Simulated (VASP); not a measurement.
# YbAs (Fm-3m) in VASP: single point with PBE

Aim: the single point of YbAs with PBE.

Program: VASP 6.6.1. These are calculated values, not measurements. Logs are shortened: lines on timing, memory, paths and dates and some standing lists are left out, and cuts for length are marked.

### Step 1. The structure

The structure is cubic, space group Fm-3m (No. 225). The conventional cell has a = 5.698 Å, b = 5.698 Å, c = 5.698 Å, α = 90.00°, β = 90.00°, γ = 90.00°. Yb (site symmetry m-3m) is surrounded by 6 As at 2.85 Å. As (site symmetry m-3m) is surrounded by 6 Yb at 2.85 Å.

### Step 2. Single point, PBE, collinear spin, typed start

INCAR

```
PREC     = Accurate       # precision mode
ENCUT    = 520            # plane-wave cutoff, eV
EDIFF    = 1E-7           # SCF threshold, eV
ISMEAR   = 0              # smearing method
SIGMA    = 0.05           # smearing width, eV
LREAL    = False          # projectors in reciprocal space
LASPH    = True           # aspherical terms in the spheres
NELM     = 150            # most SCF steps
ALGO     = Normal         # electronic algorithm
ISIF     = 2              # what is computed and relaxed
LWAVE    = False          # write WAVECAR
LCHARG   = True           # write CHGCAR
ISPIN    = 2              # spin polarisation
MAGMOM   = 1 0            # initial moments
LORBIT   = 11             # projections on sites
LMAXMIX  = 6              # l up to which the mixer works
GGA      = PE             # functional
LELF     = True           # ELF
LVHAR    = True         
NBANDS   = 26             # bands
```

KPOINTS

```
Automatic mesh
0
Gamma
  10 10 10
```

POSCAR

```
YbAs
1.0
    0.0000000000      2.8490000000      2.8490000000
    2.8490000000      0.0000000000      2.8490000000
    2.8490000000      2.8490000000      0.0000000000
Yb As
1 1
Direct
    0.0000000000      0.0000000000      0.0000000000
    0.5000000000      0.5000000000      0.5000000000
```

Potentials or basis: VASP PAW PBE potentials, release 64 (Yb, As).

Launch:

```bash
cat potpaw_PBE.64/Yb/POTCAR potpaw_PBE.64/As/POTCAR > POTCAR
mpirun -np 1 vasp_std > vasp.out
```

OUTCAR:

```text
PREC = Accurate
   ENCUT = 520
   EDIFF = 1E-7
   ISMEAR = 0
   LREAL = False
   LASPH = True
   NELM = 150
   ISIF = 2
   ISPIN = 2
   LORBIT = 11
   GGA = PE

 ion  position               nearest neighbor table
   1  0.000  0.000  0.000-   2 2.85   2 2.85   2 2.85   2 2.85   2 2.85   2 2.85
   2  0.500  0.500  0.500-   1 2.85   1 2.85   1 2.85   1 2.85   1 2.85   1 2.85

  LATTYP: Found a face centered cubic cell.
 ALAT       =     5.6980000000

  Lattice vectors:

 A1 = (   0.0000000000,   2.8490000000,   2.8490000000)
 A2 = (   2.8490000000,   0.0000000000,   2.8490000000)
 A3 = (   2.8490000000,   2.8490000000,   0.0000000000)

Analysis of symmetry for initial positions (statically):
=====================================================================
 Subroutine PRICEL returns:
 Original cell was already a primitive cell.

 Routine SETGRP: Setting up the symmetry group for a
 face centered cubic supercell.

 Subroutine GETGRP returns: Found 48 space group operations
 (whereof 48 operations were pure point group operations)
 out of a pool of 48 trial point group operations.

The static configuration has the point symmetry O_h .

Analysis of symmetry for dynamics (positions and initial velocities):
=====================================================================
 Subroutine PRICEL returns:
 Original cell was already a primitive cell.

 Routine SETGRP: Setting up the symmetry group for a
 face centered cubic supercell.

 Subroutine GETGRP returns: Found 48 space group operations
 (whereof 48 operations were pure point group operations)
 out of a pool of 48 trial point group operations.

The dynamic configuration has the point symmetry O_h .

Analysis of structural, dynamic, and magnetic symmetry:
=====================================================================
 Subroutine PRICEL returns:
 Original cell was already a primitive cell.

 Routine SETGRP: Setting up the symmetry group for a
 face centered cubic supercell.

 Subroutine GETGRP returns: Found 48 space group operations
 (whereof 48 operations were pure point group operations)
 out of a pool of 48 trial point group operations.

The overall configuration has the point symmetry O_h .

 Subroutine INISYM returns: Found 48 space group operations
 (whereof 48 operations are pure point group operations),
 and found     1 'primitive' translations

----------------------------------------------------------------------------------------

                                     Primitive cell

  volume of cell :      46.2495

  direct lattice vectors                    reciprocal lattice vectors
     0.000000000  2.849000000  2.849000000    -0.175500176  0.175500176  0.175500176
     2.849000000  0.000000000  2.849000000     0.175500176 -0.175500176  0.175500176
     2.849000000  2.849000000  0.000000000     0.175500176  0.175500176 -0.175500176

  length of vectors
     4.029094439  4.029094439  4.029094439     0.303975221  0.303975221  0.303975221

  position of ions in fractional coordinates (direct lattice)
     0.000000000  0.000000000  0.000000000
     0.500000000  0.500000000  0.500000000

  ion indices of the primitive-cell ions
   primitive index   ion index
                 1           1
                 2           2

----------------------------------------------------------------------------------------

 KPOINTS: Automatic mesh

Automatic generation of k-mesh.
 Grid dimensions read from file:
 generate k-points for:   10   10   10

 Generating k-lattice:

  Cartesian coordinates                     Fractional coordinates (reciprocal lattice)
    -0.017550018  0.017550018  0.017550018     0.100000000  0.000000000  0.000000000
     0.017550018 -0.017550018  0.017550018     0.000000000  0.100000000  0.000000000
     0.017550018  0.017550018 -0.017550018     0.000000000  0.000000000  0.100000000

  Length of vectors
     0.030397522  0.030397522  0.030397522

  Shift w.r.t. Gamma in fractional coordinates (k-lattice)
     0.000000000  0.000000000  0.000000000

 Subroutine IBZKPT returns following result:
 ===========================================

 Found     47 irreducible k-points:

 Following reciprocal coordinates:
            Coordinates               Weight
  0.000000  0.000000  0.000000      1.000000
  0.100000  0.000000  0.000000      8.000000
  0.200000  0.000000  0.000000      8.000000
  0.300000  0.000000  0.000000      8.000000
  0.400000  0.000000  0.000000      8.000000
  0.500000  0.000000  0.000000      4.000000
[... 16 lines left out ...]
  0.300000  0.300000  0.000000      6.000000
  0.400000  0.300000  0.000000     24.000000
 [... further k-points ...]
   k-points           NKPTS =     47   k-points in BZ     NKDIM =     47   number of bands    NBANDS=     26
   number of dos      NEDOS =    301   number of ions     NIONS =      2
   total plane-waves  NPLWV =  27000
   dimension x,y,z NGX =    30 NGY =   30 NGZ =   30
   dimension x,y,z NGXF=    60 NGYF=   60 NGZF=   60
   ions per type =               1   1
   NGX,Y,Z   is equivalent  to a cutoff of  12.38, 12.38, 12.38 a.u.
   NGXF,Y,Z  is equivalent  to a cutoff of  24.76, 24.76, 24.76 a.u.
 SYSTEM =  unknown system
   PREC   = accura    normal or accurate (medium, high low for compatibility)
   ISTART =      0    job   : 0-new  1-cont  2-samecut
   ICHARG =      2    charge: 1-file 2-atom 10-const
   ISPIN  =      2    spin polarized calculation?
   LNONCOLLINEAR =      F non collinear calculations
   LSORBIT =      F    spin-orbit coupling
   LASPH  =      T    aspherical Exc in radial PAW
   ENCUT  =  520.0 eV  38.22 Ry    6.18 a.u.   7.49  7.49  7.49*2*pi/ulx,y,z
   NELM   =    150;   NELMIN=  2; NELMDL= -5     # of ELM steps
   EDIFF  = 0.1E-06   stopping-criterion for ELM
   LREAL  =      F    real-space projection
   EDIFFG = 0.1E-05   stopping-criterion for IOM
   NSW    =      0    number of steps for IOM
   IBRION =     -1    ionic relax: 0-MD 1-quasi-New 2-CG
   NFREE  =      0    steps in history (QN), initial steepest desc. (CG)
   ISIF   =      2    stress and relaxation
   ISYM   =      2    0-nonsym 1-usesym 2-fastsym
   POTIM  = 0.5000    time-step for ionic-motion
   TEBEG  =    0.0;   TEEND  =   0.0 temperature during run
   PSTRESS=    0.0 pullay stress
   NELECT =      29.0000    total number of electrons
   NUPDOWN=      -1.0000    fix difference up-down
   EMIN   =  10.00;   EMAX   =-10.00  energy-range for DOS
   EFERMI =   0.00;   METHOD = LEGACY
   ISMEAR =     0;   SIGMA  =   0.05  broadening in eV -4-tet -1-fermi 0-gaus
   EFERMI_NEDOS =   21; number of points for ismear=-14 and -15
   IALGO  =     38    algorithm
   IMIX   =      4    mixing-type and parameters
     AMIX     =   0.40;   BMIX     =  1.00
     AMIX_MAG =   1.60;   BMIX_MAG =  1.00
  volume/ion in A,a.u.               =      23.12       156.05
  Fermi-wavevector in a.u.,A,eV,Ry     =   1.401216  2.647914 26.713759  1.963406
  Thomas-Fermi vector in A             =   2.524099
   LORBIT       =     11    0 simple, 1 ext, 2 COOP (PROOUT), +10 PAW based schemes
   GGA     = PE    functional components
   LHFCALC =     F    Hartree Fock is set to
   AEXX    =    0.0000 exact exchange contribution
   IVDW    =     0    specifies the selected vdW correction
   LEPSILON=     F    determine dielectric tensor
   LRPA    =     F    only Hartree local field effects (RPA)
 spin polarized calculation
 Gauss-broadening in eV      SIGMA  =   0.05
  energy-cutoff  :      520.00
  volume of cell :       46.25
 maximum number of plane-waves:      1266
 NGX is ok and might be reduce to    30
   NGX = 15   NGY = 15   NGZ = 15

 number of electron      28.9999986 magnetization      -0.0004197

 number of electron      28.9999986 magnetization       0.0000379

 Free energy of the ion-electron system (eV)
  ---------------------------------------------------
  ext. energy  EPLUGINS =         0.00000000
  ---------------------------------------------------
  free energy    TOTEN  =       -10.47867819 eV

  energy without entropy =      -10.47493865  energy(sigma->0) =      -10.47680842

 E-fermi :   2.8496     XC(G=0): -10.6080

 val. band max:        2.8304537209   @ k =   0.4000   0.3000   0.0000
 cond. band min:       2.8545565482   @ k =  -0.4000   0.5000   0.1000
 fundamental gap:      0.0241028274
 Fermi energy:         2.8495837330

 spin component 1

 k-point     1 :       0.0000    0.0000    0.0000
  band No.  band energies     occupation
      1     -48.1966      1.00000
      2     -20.3580      1.00000
      3     -20.3580      1.00000
      4     -20.3580      1.00000
      5      -7.9558      1.00000
      6       2.1389      1.00000
[... 18 lines left out ...]
     25      18.9349      0.00000
     26      18.9409      0.00000
[... 644 lines left out ...]
      4     -20.4057      1.00000
      5      -6.8086      1.00000
      6       0.1995      1.00000
[... 18 lines left out ...]
     25      16.9375      0.00000
     26      19.5805      0.00000

 [... further k-points ...]

 spin component 2

 k-point     1 :       0.0000    0.0000    0.0000
  band No.  band energies     occupation
      1     -48.1964      1.00000
      2     -20.3579      1.00000
      3     -20.3579      1.00000
      4     -20.3579      1.00000
      5      -7.9558      1.00000
      6       2.1388      1.00000
[... 18 lines left out ...]
     25      18.9304      0.00000
     26      18.9408      0.00000
[... 644 lines left out ...]
      4     -20.4056      1.00000
      5      -6.8085      1.00000
      6       0.1994      1.00000
[... 18 lines left out ...]
     25      16.9375      0.00000
     26      19.5803      0.00000

 [... further k-points ...]
[... 5 lines left out ...]
  --------------------------------------------------------------------------------------
  -------------------------------------------------------------------------------------
  Total        1.0014537      1.0014537      1.0014537     -0.0000000     -0.0000000     -0.0000000
  in kB       34.6923805     34.6923805     34.6923805     -0.0000000     -0.0000000     -0.0000000
  external PRESSURE =      34.6923805 kB  Pullay stress =       0.0000000 kB

 VOLUME and BASIS-vectors are now :
 -----------------------------------------------------------------------------
  energy-cutoff  :      520.00
  volume of cell :       46.25
      direct lattice vectors                 reciprocal lattice vectors
     0.000000000  2.849000000  2.849000000    -0.175500176  0.175500176  0.175500176
     2.849000000  0.000000000  2.849000000     0.175500176 -0.175500176  0.175500176
     2.849000000  2.849000000  0.000000000     0.175500176  0.175500176 -0.175500176

 POSITION                                       TOTAL-FORCE (eV/Angst)
 -----------------------------------------------------------------------------------
      0.00000      0.00000      0.00000        -0.000000      0.000000      0.000000
      2.84900      2.84900      2.84900         0.000000     -0.000000     -0.000000
 -----------------------------------------------------------------------------------
    total drift:                               -0.000000      0.000000      0.000000

  FREE ENERGIE OF THE ION-ELECTRON SYSTEM (eV)
  ---------------------------------------------------
  free  energy   TOTEN  =       -10.4786781934 eV

  energy  without entropy=      -10.4749386468  energy(sigma->0) =      -10.47680842

 total charge

# of ion       s       p       d       f       tot
--------------------------------------------------
    1        2.141   6.056   0.509  13.420  22.126
    2        1.220   1.634   0.016   0.000   2.870
--------------------------------------------------
tot          3.361   7.690   0.525  13.420  24.996

 magnetization (x)

# of ion       s       p       d       f       tot
--------------------------------------------------
    1        0.000  -0.000  -0.000  -0.000  -0.000
    2        0.000   0.000  -0.000   0.000   0.000
--------------------------------------------------
tot          0.000   0.000  -0.000  -0.000   0.000
```

Wall time 2.6 min (1 thread of Intel Xeon 6975P-C (Granite Rapids), shared host); peak memory 0.27 GiB.

What came out:

```
Free energy                                           : -10.4787 eV
Pressure                                              : 3.5 GPa
Band gap on the k mesh                                : none (metal or under the smearing width)
Net moment                                            : 0.00 μB per cell
Valence electrons inside the program's atomic spheres : Yb 22.13; As 2.87
```

Caveat: spin-orbit coupling is left out, which moves the levels of the heavy elements; without U or exact exchange the f levels are misplaced, which can shift volumes. The state reached can hang on the start; a lower one may exist.
